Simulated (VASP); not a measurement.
# Mo2SeS3 in VASP: reference runs

How does Mo2SeS3 come out in PBE? The cell is run as given.

All numbers are computed with VASP 6.6.1; they aren't measurements. Logs are shortened: lines on timing, memory, paths and dates and some standing lists are left out, and cuts for length are marked.

**1. The cell of the first run**

The cell holds a slab with vacuum, 12 atoms: a = 3.217 Å, b = 3.217 Å, c = 37.827 Å, α = 90.00°, β = 90.00°, γ = 120.00°.

**2. Single point, PBE (the (0 0 1) slab of Mo2SeS3, cut from the database cell, not relaxed)**

The input, INCAR:

```
SYSTEM = Mo2SeS3
PREC = Accurate
ENCUT = 520
EDIFF = 1E-7
ISMEAR = -1
SIGMA = 0.05
LREAL = .False.
LASPH = .True.
NELM = 60
ALGO = Normal
ISIF = 2
LWAVE = .False.
LCHARG = .False.
LDIPOL = .True.
IDIPOL = 3
DIPOL = 0.5 0.5 0.499
GGA = PE
NBANDS = 64
```

The input, KPOINTS:

```
regular mesh
0
Gamma
  10 10 1
  0 0 0
```

The input, POSCAR:

```
Mo2SeS3
1.0
    3.2172830351      0.0000000000      0.0000000000
   -1.6086415175      2.7862488396      0.0000000000
    0.0000000000      0.0000000000     37.8265758807
S Mo Se
6 4 2
Direct
    0.0000000000      0.0000000000      0.1982732993
    0.0000000000      0.0000000000      0.2797883638
    0.3333333300      0.6666666600      0.4556323122
    0.0000000000      0.0000000000      0.5443676878
    0.0000000000      0.0000000000      0.6258827523
    0.3333333300      0.6666666600      0.8017267007
    0.3333333300      0.6666666600      0.2390426991
    0.0000000000      0.0000000000      0.4152099689
    0.3333333300      0.6666666600      0.5851370876
    0.0000000000      0.0000000000      0.7613043574
    0.3333333300      0.6666666600      0.3701955864
    0.3333333300      0.6666666600      0.7162899750
```

Potentials or basis: VASP PAW PBE potentials, release 64 (S, Mo_sv, Se).

On the command line:

```
$ cat potpaw_PBE.64/S/POTCAR potpaw_PBE.64/Mo_sv/POTCAR potpaw_PBE.64/Se/POTCAR > POTCAR
$ mpirun -np 1 vasp_std > vasp.out
```

OUTCAR:

```text
SYSTEM = Mo2SeS3
   PREC = Accurate
   ENCUT = 520
   EDIFF = 1E-7
   ISMEAR = -1
   LREAL = .False.
   LASPH = .True.
   NELM = 60
   ISIF = 2
   GGA = PE

 ion  position               nearest neighbor table
   1  0.000  0.000  0.198-   7 2.41   7 2.41   7 2.41
   2  0.000  0.000  0.280-   7 2.41   7 2.41   7 2.41
   3  0.333  0.667  0.456-   8 2.41   8 2.41   8 2.41
   4  0.000  0.000  0.544-   9 2.41   9 2.41   9 2.41
   5  0.000  0.000  0.626-   9 2.41   9 2.41   9 2.41
   6  0.333  0.667  0.802-  10 2.41  10 2.41  10 2.41
   7  0.333  0.667  0.239-   2 2.41   2 2.41   2 2.41   1 2.41   1 2.41   1 2.41
   8  0.000  0.000  0.415-   3 2.41   3 2.41   3 2.41  11 2.52  11 2.52  11 2.52
   9  0.333  0.667  0.585-   5 2.41   5 2.41   5 2.41   4 2.41   4 2.41   4 2.41
  10  0.000  0.000  0.761-   6 2.41   6 2.41   6 2.41  12 2.52  12 2.52  12 2.52
  11  0.333  0.667  0.370-   8 2.52   8 2.52   8 2.52
  12  0.333  0.667  0.716-  10 2.52  10 2.52  10 2.52

  LATTYP: Found a hexagonal cell.
 ALAT       =     3.2172830351
 C/A-ratio  =    11.7573043677

  Lattice vectors:

 A1 = (   3.2172830351,   0.0000000000,   0.0000000000)
 A2 = (  -1.6086415175,   2.7862488396,   0.0000000000)
 A3 = (   0.0000000000,   0.0000000000,  37.8265758807)

Analysis of symmetry for initial positions (statically):
=====================================================================
 Subroutine PRICEL returns:
 Original cell was already a primitive cell.

 Routine SETGRP: Setting up the symmetry group for a
 hexagonal supercell.

 Subroutine GETGRP returns: Found  6 space group operations
 (whereof  6 operations were pure point group operations)
 out of a pool of 24 trial point group operations.

The static configuration has the point symmetry C_3v.

Analysis of symmetry for dynamics (positions and initial velocities):
=====================================================================
 Subroutine PRICEL returns:
 Original cell was already a primitive cell.

 Routine SETGRP: Setting up the symmetry group for a
 hexagonal supercell.

 Subroutine GETGRP returns: Found  6 space group operations
 (whereof  6 operations were pure point group operations)
 out of a pool of 24 trial point group operations.

The dynamic configuration has the point symmetry C_3v.

 Subroutine INISYM returns: Found  6 space group operations
 (whereof  6 operations are pure point group operations),
 and found     1 'primitive' translations

----------------------------------------------------------------------------------------

                                     Primitive cell

  volume of cell :     339.0831

  direct lattice vectors                    reciprocal lattice vectors
     3.217283035  0.000000000  0.000000000     0.310821270  0.179452744  0.000000000
    -1.608641517  2.786248840  0.000000000     0.000000000  0.358905488  0.000000000
     0.000000000  0.000000000 37.826575881     0.000000000  0.000000000  0.026436440

  length of vectors
     3.217283035  3.217283035 37.826575881     0.358905488  0.358905488  0.026436440

  position of ions in fractional coordinates (direct lattice)
     0.000000000  0.000000000  0.198273299
     0.000000000  0.000000000  0.279788364
     0.333333330  0.666666660  0.455632312
     0.000000000  0.000000000  0.544367688
     0.000000000  0.000000000  0.625882752
     0.333333330  0.666666660  0.801726701
     0.333333330  0.666666660  0.239042699
     0.000000000  0.000000000  0.415209969
     0.333333330  0.666666660  0.585137088
     0.000000000  0.000000000  0.761304357
     0.333333330  0.666666660  0.370195586
     0.333333330  0.666666660  0.716289975

  ion indices of the primitive-cell ions
   primitive index   ion index
                 1           1
                 2           2
                 3           3
                 4           4
                 5           5
                 6           6
                 7           7
                 8           8
                 9           9
                10          10
                11          11
                12          12

----------------------------------------------------------------------------------------

 KPOINTS: regular mesh

Automatic generation of k-mesh.
 Grid dimensions read from file:
 generate k-points for:   10   10    1

 Generating k-lattice:

  Cartesian coordinates                     Fractional coordinates (reciprocal lattice)
     0.031082127  0.017945274  0.000000000     0.100000000  0.000000000  0.000000000
     0.000000000  0.035890549  0.000000000     0.000000000  0.100000000  0.000000000
     0.000000000  0.000000000  0.026436440     0.000000000  0.000000000  1.000000000

  Length of vectors
     0.035890549  0.035890549  0.026436440

  Shift w.r.t. Gamma in fractional coordinates (k-lattice)
     0.000000000  0.000000000  0.000000000

 Subroutine IBZKPT returns following result:
 ===========================================

 Found     14 irreducible k-points:

 Following reciprocal coordinates:
            Coordinates               Weight
  0.000000  0.000000  0.000000      1.000000
  0.100000 -0.000000  0.000000      6.000000
  0.200000 -0.000000  0.000000      6.000000
  0.300000 -0.000000  0.000000      6.000000
  0.400000 -0.000000  0.000000      6.000000
  0.500000 -0.000000  0.000000      3.000000
  0.100000  0.100000  0.000000      6.000000
  0.200000  0.100000  0.000000     12.000000
  0.300000  0.100000  0.000000     12.000000
  0.400000  0.100000  0.000000     12.000000
  0.200000  0.200000  0.000000      6.000000
  0.300000  0.200000  0.000000     12.000000
  0.400000  0.200000  0.000000      6.000000
  0.300000  0.300000  0.000000      6.000000
   k-points           NKPTS =     14   k-points in BZ     NKDIM =     14   number of bands    NBANDS=     64
   number of dos      NEDOS =    301   number of ions     NIONS =     12
   total plane-waves  NPLWV = 165888
   dimension x,y,z NGX =    24 NGY =   24 NGZ =  288
   dimension x,y,z NGXF=    48 NGYF=   48 NGZF=  576
   ions per type =               6   4   2
   NGX,Y,Z   is equivalent  to a cutoff of  12.40, 12.40, 12.66 a.u.
   NGXF,Y,Z  is equivalent  to a cutoff of  24.80, 24.80, 25.31 a.u.
 SYSTEM =  Mo2SeS3
   PREC   = accura    normal or accurate (medium, high low for compatibility)
   ISTART =      0    job   : 0-new  1-cont  2-samecut
   ICHARG =      2    charge: 1-file 2-atom 10-const
   ISPIN  =      1    spin polarized calculation?
   LNONCOLLINEAR =      F non collinear calculations
   LSORBIT =      F    spin-orbit coupling
   LASPH  =      T    aspherical Exc in radial PAW
   ENCUT  =  520.0 eV  38.22 Ry    6.18 a.u.   5.98  5.98 70.33*2*pi/ulx,y,z
   NELM   =     60;   NELMIN=  2; NELMDL= -5     # of ELM steps
   EDIFF  = 0.1E-06   stopping-criterion for ELM
   LREAL  =      F    real-space projection
   EDIFFG = 0.1E-05   stopping-criterion for IOM
   NSW    =      0    number of steps for IOM
   IBRION =     -1    ionic relax: 0-MD 1-quasi-New 2-CG
   NFREE  =      0    steps in history (QN), initial steepest desc. (CG)
   ISIF   =      2    stress and relaxation
   ISYM   =      2    0-nonsym 1-usesym 2-fastsym
   POTIM  = 0.5000    time-step for ionic-motion
   TEBEG  =    0.0;   TEEND  =   0.0 temperature during run
   PSTRESS=    0.0 pullay stress
   NELECT =     104.0000    total number of electrons
   NUPDOWN=      -1.0000    fix difference up-down
   EMIN   =  10.00;   EMAX   =-10.00  energy-range for DOS
   EFERMI =   0.00;   METHOD = LEGACY
   ISMEAR =    -1;   SIGMA  =   0.05  broadening in eV -4-tet -1-fermi 0-gaus
   EFERMI_NEDOS =   21; number of points for ismear=-14 and -15
   IALGO  =     38    algorithm
   IMIX   =      4    mixing-type and parameters
     AMIX     =   0.40;   BMIX     =  1.00
     AMIX_MAG =   1.60;   BMIX_MAG =  1.00
  volume/ion in A,a.u.               =      28.26       190.69
  Fermi-wavevector in a.u.,A,eV,Ry     =   1.104038  2.086329 16.584129  1.218899
  Thomas-Fermi vector in A             =   2.240505
   LORBIT       =      0    0 simple, 1 ext, 2 COOP (PROOUT), +10 PAW based schemes
   GGA     = PE    functional components
   LHFCALC =     F    Hartree Fock is set to
   AEXX    =    0.0000 exact exchange contribution
   IVDW    =     0    specifies the selected vdW correction
   LEPSILON=     F    determine dielectric tensor
   LRPA    =     F    only Hartree local field effects (RPA)
 non-spin polarized calculation
  energy-cutoff  :      520.00
  volume of cell :      339.08
 maximum number of plane-waves:      9224
 NGX is ok and might be reduce to    24
   NGX = 11   NGY = 11   NGZ =141

 dipolmoment           0.000000      0.000000     -0.048984 electrons x Angstroem

 number of electron     104.0000002 magnetization

 dipolmoment           0.000000      0.000000      0.060832 electrons x Angstroem

 Free energy of the ion-electron system (eV)
  ---------------------------------------------------
  ext. energy  EPLUGINS =         0.00000000
  ---------------------------------------------------
  free energy    TOTEN  =       -85.41341142 eV

  energy without entropy =      -85.41268580  energy(sigma->0) =      -85.41304861

 E-fermi :   3.0639     XC(G=0):  -7.4186

 val. band max:        2.8939918175   @ k =   0.0000   0.0000   0.0000
 cond. band min:       3.2914619689   @ k =   0.3000   0.3000   0.0000
 fundamental gap:      0.3974701514
 Fermi energy:         3.0639015501

 k-point     1 :       0.0000    0.0000    0.0000
  band No.  band energies     occupation
      1     -59.2544      2.00000
      2     -58.6599      2.00000
      3     -58.5438      2.00000
      4     -57.9421      2.00000
      5     -33.3741      2.00000
      6     -33.2118      2.00000
[... 927 lines left out ...]
     63       5.7960      0.00000
     64       6.1188      0.00000

------------------------ aborting loop because EDIFF is reached ----------------------------------------

 vacuum level on the upper side and lower side of the slab       (xc-potential included)         0.498        -0.720

  FORCE on cell =-STRESS in cart. coord.  units (eV):
  Direction    XX          YY          ZZ          XY          YZ          ZX
  --------------------------------------------------------------------------------------
  -------------------------------------------------------------------------------------
  Total        1.0645598      1.0645598      3.2082208      0.0000000      0.0000000     -0.0000000
  in kB        5.0300747      5.0300747     15.1589331      0.0000000      0.0000000     -0.0000000
  external PRESSURE =       8.4063608 kB  Pullay stress =       0.0000000 kB

 VOLUME and BASIS-vectors are now :
 -----------------------------------------------------------------------------
  energy-cutoff  :      520.00
  volume of cell :      339.08
      direct lattice vectors                 reciprocal lattice vectors
     3.217283035  0.000000000  0.000000000     0.310821270  0.179452744  0.000000000
    -1.608641517  2.786248840  0.000000000     0.000000000  0.358905488  0.000000000
     0.000000000  0.000000000 37.826575881     0.000000000  0.000000000  0.026436440

 POSITION                                       TOTAL-FORCE (eV/Angst)
 -----------------------------------------------------------------------------------
      0.00000      0.00000      7.50000        -0.000000     -0.000000     -0.172968
      0.00000      0.00000     10.58344        -0.000000     -0.000000      0.152726
      0.00000      1.85750     17.23501         0.000000     -0.000000      0.141237
      0.00000      0.00000     20.59157        -0.000000     -0.000000     -0.135537
      0.00000      0.00000     23.67500         0.000000     -0.000000      0.153560
      0.00000      1.85750     30.32658         0.000000     -0.000000      0.181373
      0.00000      1.85750      9.04217        -0.000000      0.000000     -0.034637
      0.00000      0.00000     15.70597        -0.000000     -0.000000      0.080577
      0.00000      1.85750     22.13373        -0.000000      0.000000     -0.016984
      0.00000      0.00000     28.79754         0.000000     -0.000000      0.095472
      0.00000      1.85750     14.00323         0.000000     -0.000000     -0.222587
      0.00000      1.85750     27.09480        -0.000000     -0.000000     -0.222233
 -----------------------------------------------------------------------------------
    total drift:                                0.000000      0.000098     -0.000054

  FREE ENERGIE OF THE ION-ELECTRON SYSTEM (eV)
  ---------------------------------------------------
  free  energy   TOTEN  =       -85.4134114208 eV

  energy  without entropy=      -85.4126857979  energy(sigma->0) =      -85.41304861

 vacuum level on the upper side and lower side of the slab         8.725         7.490
```

Wall time 9.5 min (1 thread of Intel Xeon Platinum 8488C (Sapphire Rapids), shared host); peak memory 0.55 GiB.

What came out:

```
Free energy            : -85.4134 eV
Largest force          : 0.223 eV/Å
Band gap on the k mesh : 0.40 eV, indirect (least direct gap 0.55 eV)
```

Forces in eV/Å, atoms in the order of the input:
```
S    0.000  0.000 -0.173
S    0.000  0.000  0.153
S    0.000  0.000  0.141
S    0.000  0.000 -0.136
S    0.000  0.000  0.154
S    0.000  0.000  0.181
Mo   0.000  0.000 -0.035
Mo   0.000  0.000  0.081
Mo   0.000  0.000 -0.017
Mo   0.000  0.000  0.095
Se   0.000  0.000 -0.223
Se   0.000  0.000 -0.222
```

Levels at points of the mesh, in eV from the valence-band top:
```
           k point  band 48  band 49  band 50  band 51  band 52  band 53  band 54  band 55  band 56  band 57
(0.00, 0.00, 0.00)    -1.21    -1.03    -0.67    -0.24     0.00     1.43     1.43     1.72     1.72     2.02
(0.50, 0.00, 0.00)    -1.35    -1.32    -1.27    -0.74    -0.69     0.86     1.38     1.45     1.53     1.92
```
